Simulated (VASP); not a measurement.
# Pd (Fm-3m) in VASP: further runs

The runs below take Pd through single point, relaxation of cell and atoms, with LDA.

Everything below comes from runs of VASP 6.6.1. Logs are shortened: lines on timing, memory, paths and dates and some standing lists are left out, and cuts for length are marked.

**1. The cell of the first run**

The structure is cubic, space group Fm-3m (No. 225). The conventional cell has a = 3.841 Å, b = 3.841 Å, c = 3.841 Å, α = 90.00°, β = 90.00°, γ = 90.00°. Pd (site symmetry m-3m) has 12 Pd at 2.72 Å within 3.6 Å.

**2. Single point, LDA, non-collinear spin, zero start, spin-orbit coupling**

Input file INCAR:

```
SYSTEM = Pd
ALGO = Fast
EDIFF = 1E-6
ENCUT = 520
GGA_COMPAT = .FALSE.
ISIF = 2
ISMEAR = 0
LASPH = .TRUE.
LCHARG = .TRUE.
LMAXMIX = 4
LORBIT = 11
LORBMOM = .TRUE.
LREAL = .FALSE.
LSORBIT = .TRUE.
LVHAR = .TRUE.
LWAVE = .FALSE.
MAGMOM = 0 0 0
NBANDS = 21
NELM = 150
PREC = Accurate
SIGMA = 0.1
```

Input file KPOINTS:

```
k-points
0
G
  14 14 14
  0 0 0
```

Input file POSCAR:

```
Pd
1.0
    0.0000000000      1.9206259267      1.9206259267
    1.9206259267      0.0000000000      1.9206259267
    1.9206259267      1.9206259267      0.0000000000
Pd
1
Direct
    0.0000000000      0.0000000000      0.0000000000
```

Potentials or basis: VASP PAW LDA potentials, release 64 (Pd).

Started as:

```bash
> cat potpaw_LDA.64/Pd/POTCAR > POTCAR
> mpirun -np 1 vasp_ncl > vasp.out
```

OUTCAR:

```text
SYSTEM = Pd
   EDIFF = 1E-6
   ENCUT = 520
   ISIF = 2
   ISMEAR = 0
   LASPH = .TRUE.
   LORBIT = 11
   LREAL = .FALSE.
   LSORBIT = .TRUE.
   NELM = 150
   PREC = Accurate

 ion  position               nearest neighbor table
   1  0.000  0.000  0.000-

  LATTYP: Found a face centered cubic cell.
 ALAT       =     3.8412518534

  Lattice vectors:

 A1 = (   0.0000000000,   1.9206259267,   1.9206259267)
 A2 = (   1.9206259267,   0.0000000000,   1.9206259267)
 A3 = (   1.9206259267,   1.9206259267,   0.0000000000)

Analysis of symmetry for initial positions (statically):
=====================================================================
 Subroutine PRICEL returns:
 Original cell was already a primitive cell.

 Routine SETGRP: Setting up the symmetry group for a
 face centered cubic supercell.

 Subroutine GETGRP returns: Found 48 space group operations
 (whereof 48 operations were pure point group operations)
 out of a pool of 48 trial point group operations.

The static configuration has the point symmetry O_h .

Analysis of symmetry for dynamics (positions and initial velocities):
=====================================================================
 Subroutine PRICEL returns:
 Original cell was already a primitive cell.

 Routine SETGRP: Setting up the symmetry group for a
 face centered cubic supercell.

 Subroutine GETGRP returns: Found 48 space group operations
 (whereof 48 operations were pure point group operations)
 out of a pool of 48 trial point group operations.

The dynamic configuration has the point symmetry O_h .

Analysis of structural, dynamic, and magnetic symmetry:
=====================================================================
 Subroutine PRICEL returns:
 Original cell was already a primitive cell.

 Routine SETGRP: Setting up the symmetry group for a
 face centered cubic supercell.

 Subroutine GETGRP returns: Found 48 space group operations
 (whereof 48 operations were pure point group operations)
 out of a pool of 48 trial point group operations.

The overall configuration has the point symmetry O_h .

 Subroutine INISYM returns: Found 48 space group operations
 (whereof 48 operations are pure point group operations),
 and found     1 'primitive' translations

----------------------------------------------------------------------------------------

                                     Primitive cell

  volume of cell :      14.1696

  direct lattice vectors                    reciprocal lattice vectors
     0.000000000  1.920625927  1.920625927    -0.260331798  0.260331798  0.260331798
     1.920625927  0.000000000  1.920625927     0.260331798 -0.260331798  0.260331798
     1.920625927  1.920625927  0.000000000     0.260331798  0.260331798 -0.260331798

  length of vectors
     2.716175234  2.716175234  2.716175234     0.450907900  0.450907900  0.450907900

  position of ions in fractional coordinates (direct lattice)
     0.000000000  0.000000000  0.000000000

  ion indices of the primitive-cell ions
   primitive index   ion index
                 1           1

----------------------------------------------------------------------------------------

 KPOINTS: k-points

Automatic generation of k-mesh.
 Grid dimensions read from file:
 generate k-points for:   14   14   14

 Generating k-lattice:

  Cartesian coordinates                     Fractional coordinates (reciprocal lattice)
    -0.018595128  0.018595128  0.018595128     0.071428571  0.000000000  0.000000000
     0.018595128 -0.018595128  0.018595128     0.000000000  0.071428571  0.000000000
     0.018595128  0.018595128 -0.018595128     0.000000000  0.000000000  0.071428571

  Length of vectors
     0.032207707  0.032207707  0.032207707

  Shift w.r.t. Gamma in fractional coordinates (k-lattice)
     0.000000000  0.000000000  0.000000000

 Subroutine IBZKPT returns following result:
 ===========================================

 Found    104 irreducible k-points:

 Following reciprocal coordinates:
            Coordinates               Weight
  0.000000  0.000000  0.000000      1.000000
  0.071429  0.000000  0.000000      8.000000
  0.142857  0.000000  0.000000      8.000000
  0.214286  0.000000  0.000000      8.000000
  0.285714  0.000000  0.000000      8.000000
  0.357143  0.000000  0.000000      8.000000
[... 16 lines left out ...]
  0.214286  0.142857  0.000000     24.000000
  0.285714  0.142857  0.000000     24.000000
 [... further k-points ...]
   k-points           NKPTS =    104   k-points in BZ     NKDIM =    104   number of bands    NBANDS=     21
   number of dos      NEDOS =    301   number of ions     NIONS =      1
   total plane-waves  NPLWV =   8000
   dimension x,y,z NGX =    20 NGY =   20 NGZ =   20
   dimension x,y,z NGXF=    40 NGYF=   40 NGZF=   40
   ions per type =               1
   NGX,Y,Z   is equivalent  to a cutoff of  12.24, 12.24, 12.24 a.u.
   NGXF,Y,Z  is equivalent  to a cutoff of  24.48, 24.48, 24.48 a.u.
 SYSTEM =  Pd
   PREC   = accura    normal or accurate (medium, high low for compatibility)
   ISTART =      0    job   : 0-new  1-cont  2-samecut
   ICHARG =      2    charge: 1-file 2-atom 10-const
   ISPIN  =      1    spin polarized calculation?
   LNONCOLLINEAR =      T non collinear calculations
   LSORBIT =      T    spin-orbit coupling
   LASPH  =      T    aspherical Exc in radial PAW
   ENCUT  =  520.0 eV  38.22 Ry    6.18 a.u.   5.05  5.05  5.05*2*pi/ulx,y,z
   NELM   =    150;   NELMIN=  2; NELMDL= -5     # of ELM steps
   EDIFF  = 0.1E-05   stopping-criterion for ELM
   LREAL  =      F    real-space projection
   EDIFFG = 0.1E-04   stopping-criterion for IOM
   NSW    =      0    number of steps for IOM
   IBRION =     -1    ionic relax: 0-MD 1-quasi-New 2-CG
   NFREE  =      0    steps in history (QN), initial steepest desc. (CG)
   ISIF   =      2    stress and relaxation
   ISYM   =      2    0-nonsym 1-usesym 2-fastsym
   POTIM  = 0.5000    time-step for ionic-motion
   TEBEG  =    0.0;   TEEND  =   0.0 temperature during run
   PSTRESS=    0.0 pullay stress
   NELECT =      10.0000    total number of electrons
   NUPDOWN=      -1.0000    fix difference up-down
   EMIN   =  10.00;   EMAX   =-10.00  energy-range for DOS
   EFERMI =   0.00;   METHOD = LEGACY
   ISMEAR =     0;   SIGMA  =   0.10  broadening in eV -4-tet -1-fermi 0-gaus
   EFERMI_NEDOS =   21; number of points for ismear=-14 and -15
   IALGO  =     68    algorithm
   IMIX   =      4    mixing-type and parameters
     AMIX     =   0.40;   BMIX     =  1.00
     AMIX_MAG =   1.60;   BMIX_MAG =  1.00
  volume/ion in A,a.u.               =      14.17        95.62
  Fermi-wavevector in a.u.,A,eV,Ry     =   1.457545  2.754361 28.904736  2.124438
  Thomas-Fermi vector in A             =   2.574334
   LORBIT       =     11    0 simple, 1 ext, 2 COOP (PROOUT), +10 PAW based schemes
   GGA     = CA    functional components
   LHFCALC =     F    Hartree Fock is set to
   AEXX    =    0.0000 exact exchange contribution
   IVDW    =     0    specifies the selected vdW correction
   LEPSILON=     F    determine dielectric tensor
   LRPA    =     F    only Hartree local field effects (RPA)
 RMM-DIIS sequential band-by-band and
 Gauss-broadening in eV      SIGMA  =   0.10
  energy-cutoff  :      520.00
  volume of cell :       14.17
 maximum number of plane-waves:       784
   NGX = 11   NGY = 11   NGZ = 11

 number of electron      10.0000004 magnetization       0.0000000      0.0000000      0.0000000

 number of electron      10.0000005 magnetization       0.0000000      0.0000000     -0.0000000

 number of electron      10.0000005 magnetization      -0.0000000     -0.0000000      0.0000000

 Free energy of the ion-electron system (eV)
  ---------------------------------------------------
  ext. energy  EPLUGINS =         0.00000000
  ---------------------------------------------------
  free energy    TOTEN  =        -6.53432537 eV

  energy without entropy =       -6.51992872  energy(sigma->0) =       -6.52712704

 E-fermi :  10.3087     XC(G=0): -13.7648

 val. band max:       10.3021121184   @ k =   0.4286   0.2143   0.0000
 cond. band min:      10.3104454670   @ k =  -0.4286   0.3571   0.0000
 fundamental gap:      0.0083333486
 Fermi energy:        10.3087259661

 k-point     1 :       0.0000    0.0000    0.0000
  band No.  band energies     occupation
      1       2.7427      1.00000
      2       2.7427      1.00000
      3       7.1086      1.00000
      4       7.1086      1.00000
      5       7.1086      1.00000
      6       7.1086      1.00000
[... 13 lines left out ...]
     20      32.4573      0.00000
     21      37.7933      0.00000

 k-point     2 :       0.0714    0.0000    0.0000
  band No.  band energies     occupation
      1       2.9343      1.00000
      2       2.9343      1.00000
      3       7.0799      1.00000
      4       7.0799      1.00000
      5       7.1649      1.00000
      6       7.1649      1.00000
[... 13 lines left out ...]
     20      32.6916      0.00000
     21      35.9752      0.00000

 k-point     3 :       0.1429    0.0000    0.0000
  band No.  band energies     occupation
      1       3.4695      1.00000
      2       3.4695      1.00000
      3       6.9701      1.00000
      4       6.9701      1.00000
      5       7.2884      1.00000
      6       7.2884      1.00000
[... 13 lines left out ...]
     20      33.3381      0.00000
     21      37.5274      0.00000
[... 457 lines left out ...]
 k-point    23 :       0.2143    0.1429    0.0000
  band No.  band energies     occupation
      1       4.2785      1.00000
      2       4.2785      1.00000
      3       6.4457      1.00000
      4       6.4457      1.00000
      5       7.6596      1.00000
      6       7.6596      1.00000
[... 13 lines left out ...]
     20      31.8776      0.00000
     21      37.1731      0.00000

 k-point    24 :       0.2857    0.1429    0.0000
  band No.  band energies     occupation
      1       4.9025      1.00000
      2       4.9025      1.00000
      3       6.3898      1.00000
      4       6.3898      1.00000
      5       7.4848      1.00000
      6       7.4848      1.00000
[... 13 lines left out ...]
     20      32.2904      0.00000
     21      36.8858      0.00000

 [... further k-points ...]

------------------------ aborting loop because EDIFF is reached ----------------------------------------

  FORCE on cell =-STRESS in cart. coord.  units (eV):
  Direction    XX          YY          ZZ          XY          YZ          ZX
  --------------------------------------------------------------------------------------
  -------------------------------------------------------------------------------------
  Total        0.0236929      0.0236929      0.0236929      0.0000000     -0.0000000     -0.0000000
  in kB        2.6789868      2.6789868      2.6789868      0.0000000     -0.0000000     -0.0000000
  external PRESSURE =       2.6789868 kB  Pullay stress =       0.0000000 kB

 VOLUME and BASIS-vectors are now :
 -----------------------------------------------------------------------------
  energy-cutoff  :      520.00
  volume of cell :       14.17
      direct lattice vectors                 reciprocal lattice vectors
     0.000000000  1.920625927  1.920625927    -0.260331798  0.260331798  0.260331798
     1.920625927  0.000000000  1.920625927     0.260331798 -0.260331798  0.260331798
     1.920625927  1.920625927  0.000000000     0.260331798  0.260331798 -0.260331798

 POSITION                                       TOTAL-FORCE (eV/Angst)
 -----------------------------------------------------------------------------------
      0.00000      0.00000      0.00000         0.000000      0.000000     -0.000000
 -----------------------------------------------------------------------------------
    total drift:                                0.000000      0.000000      0.000000

  FREE ENERGIE OF THE ION-ELECTRON SYSTEM (eV)
  ---------------------------------------------------
  free  energy   TOTEN  =        -6.5343253654 eV

  energy  without entropy=       -6.5199287234  energy(sigma->0) =       -6.52712704

 orbital moment (x)

 # of ion     p       d       tot
 ----------------------------------------
  1         0.000   0.000   0.000
 ----------------------------------------
            0.000   0.000   0.000

 orbital moment (y)

 # of ion     p       d       tot
 ----------------------------------------
  1         0.000  -0.000  -0.000
 ----------------------------------------
            0.000  -0.000  -0.000

 orbital moment (z)

 # of ion     p       d       tot
 ----------------------------------------
  1         0.000   0.000   0.000
 ----------------------------------------
            0.000   0.000   0.000

 Spin-Orbit-Coupling matrix elements

 Ion:    1  E_soc:     -0.0884445
 l=   1
     0.0000000    -0.0028318    -0.0028318
    -0.0028318     0.0000000    -0.0028318
    -0.0028318    -0.0028318     0.0000000
 l=   2
     0.0000000    -0.0023627     0.0000000    -0.0023627    -0.0095463
    -0.0023627     0.0000000    -0.0071597    -0.0023627    -0.0023866
     0.0000000    -0.0071597     0.0000000    -0.0071597     0.0000000
    -0.0023627    -0.0023627    -0.0071597     0.0000000    -0.0023866
    -0.0095463    -0.0023866     0.0000000    -0.0023866     0.0000000
 l=   3
     0.0000000     0.0000000     0.0000000     0.0000000     0.0000000     0.0000000     0.0000000
     0.0000000     0.0000000     0.0000000     0.0000000     0.0000000     0.0000000     0.0000000
     0.0000000     0.0000000     0.0000000     0.0000000     0.0000000     0.0000000     0.0000000
     0.0000000     0.0000000     0.0000000     0.0000000     0.0000000     0.0000000     0.0000000
     0.0000000     0.0000000     0.0000000     0.0000000     0.0000000     0.0000000     0.0000000
     0.0000000     0.0000000     0.0000000     0.0000000     0.0000000     0.0000000     0.0000000
     0.0000000     0.0000000     0.0000000     0.0000000     0.0000000     0.0000000     0.0000000

 total charge

# of ion       s       p       d       tot
------------------------------------------
    1        0.514   0.530   8.483   9.527

 magnetization (x)

# of ion       s       p       d       tot
------------------------------------------
    1        0.000   0.000  -0.000   0.000

 magnetization (y)

# of ion       s       p       d       tot
------------------------------------------
    1        0.000   0.000  -0.000   0.000

 magnetization (z)

# of ion       s       p       d       tot
------------------------------------------
    1        0.000  -0.000  -0.000  -0.000
```

Wall time 97 s (1 thread of Intel Xeon 8259CL, shared host); peak memory 0.17 GiB.

Results:

```yaml
Free_energy: -6.5343 eV
Pressure: 0.3 GPa
Net_moment: 0.00 μB per cell
Valence_electrons_inside_the_program's_atomic_spheres: Pd 9.53
```

Moments on the atoms (μB; x, y, z):
```
Pd  0.00 0.00 0.00
```

(Part 1 of 2 ends here.)
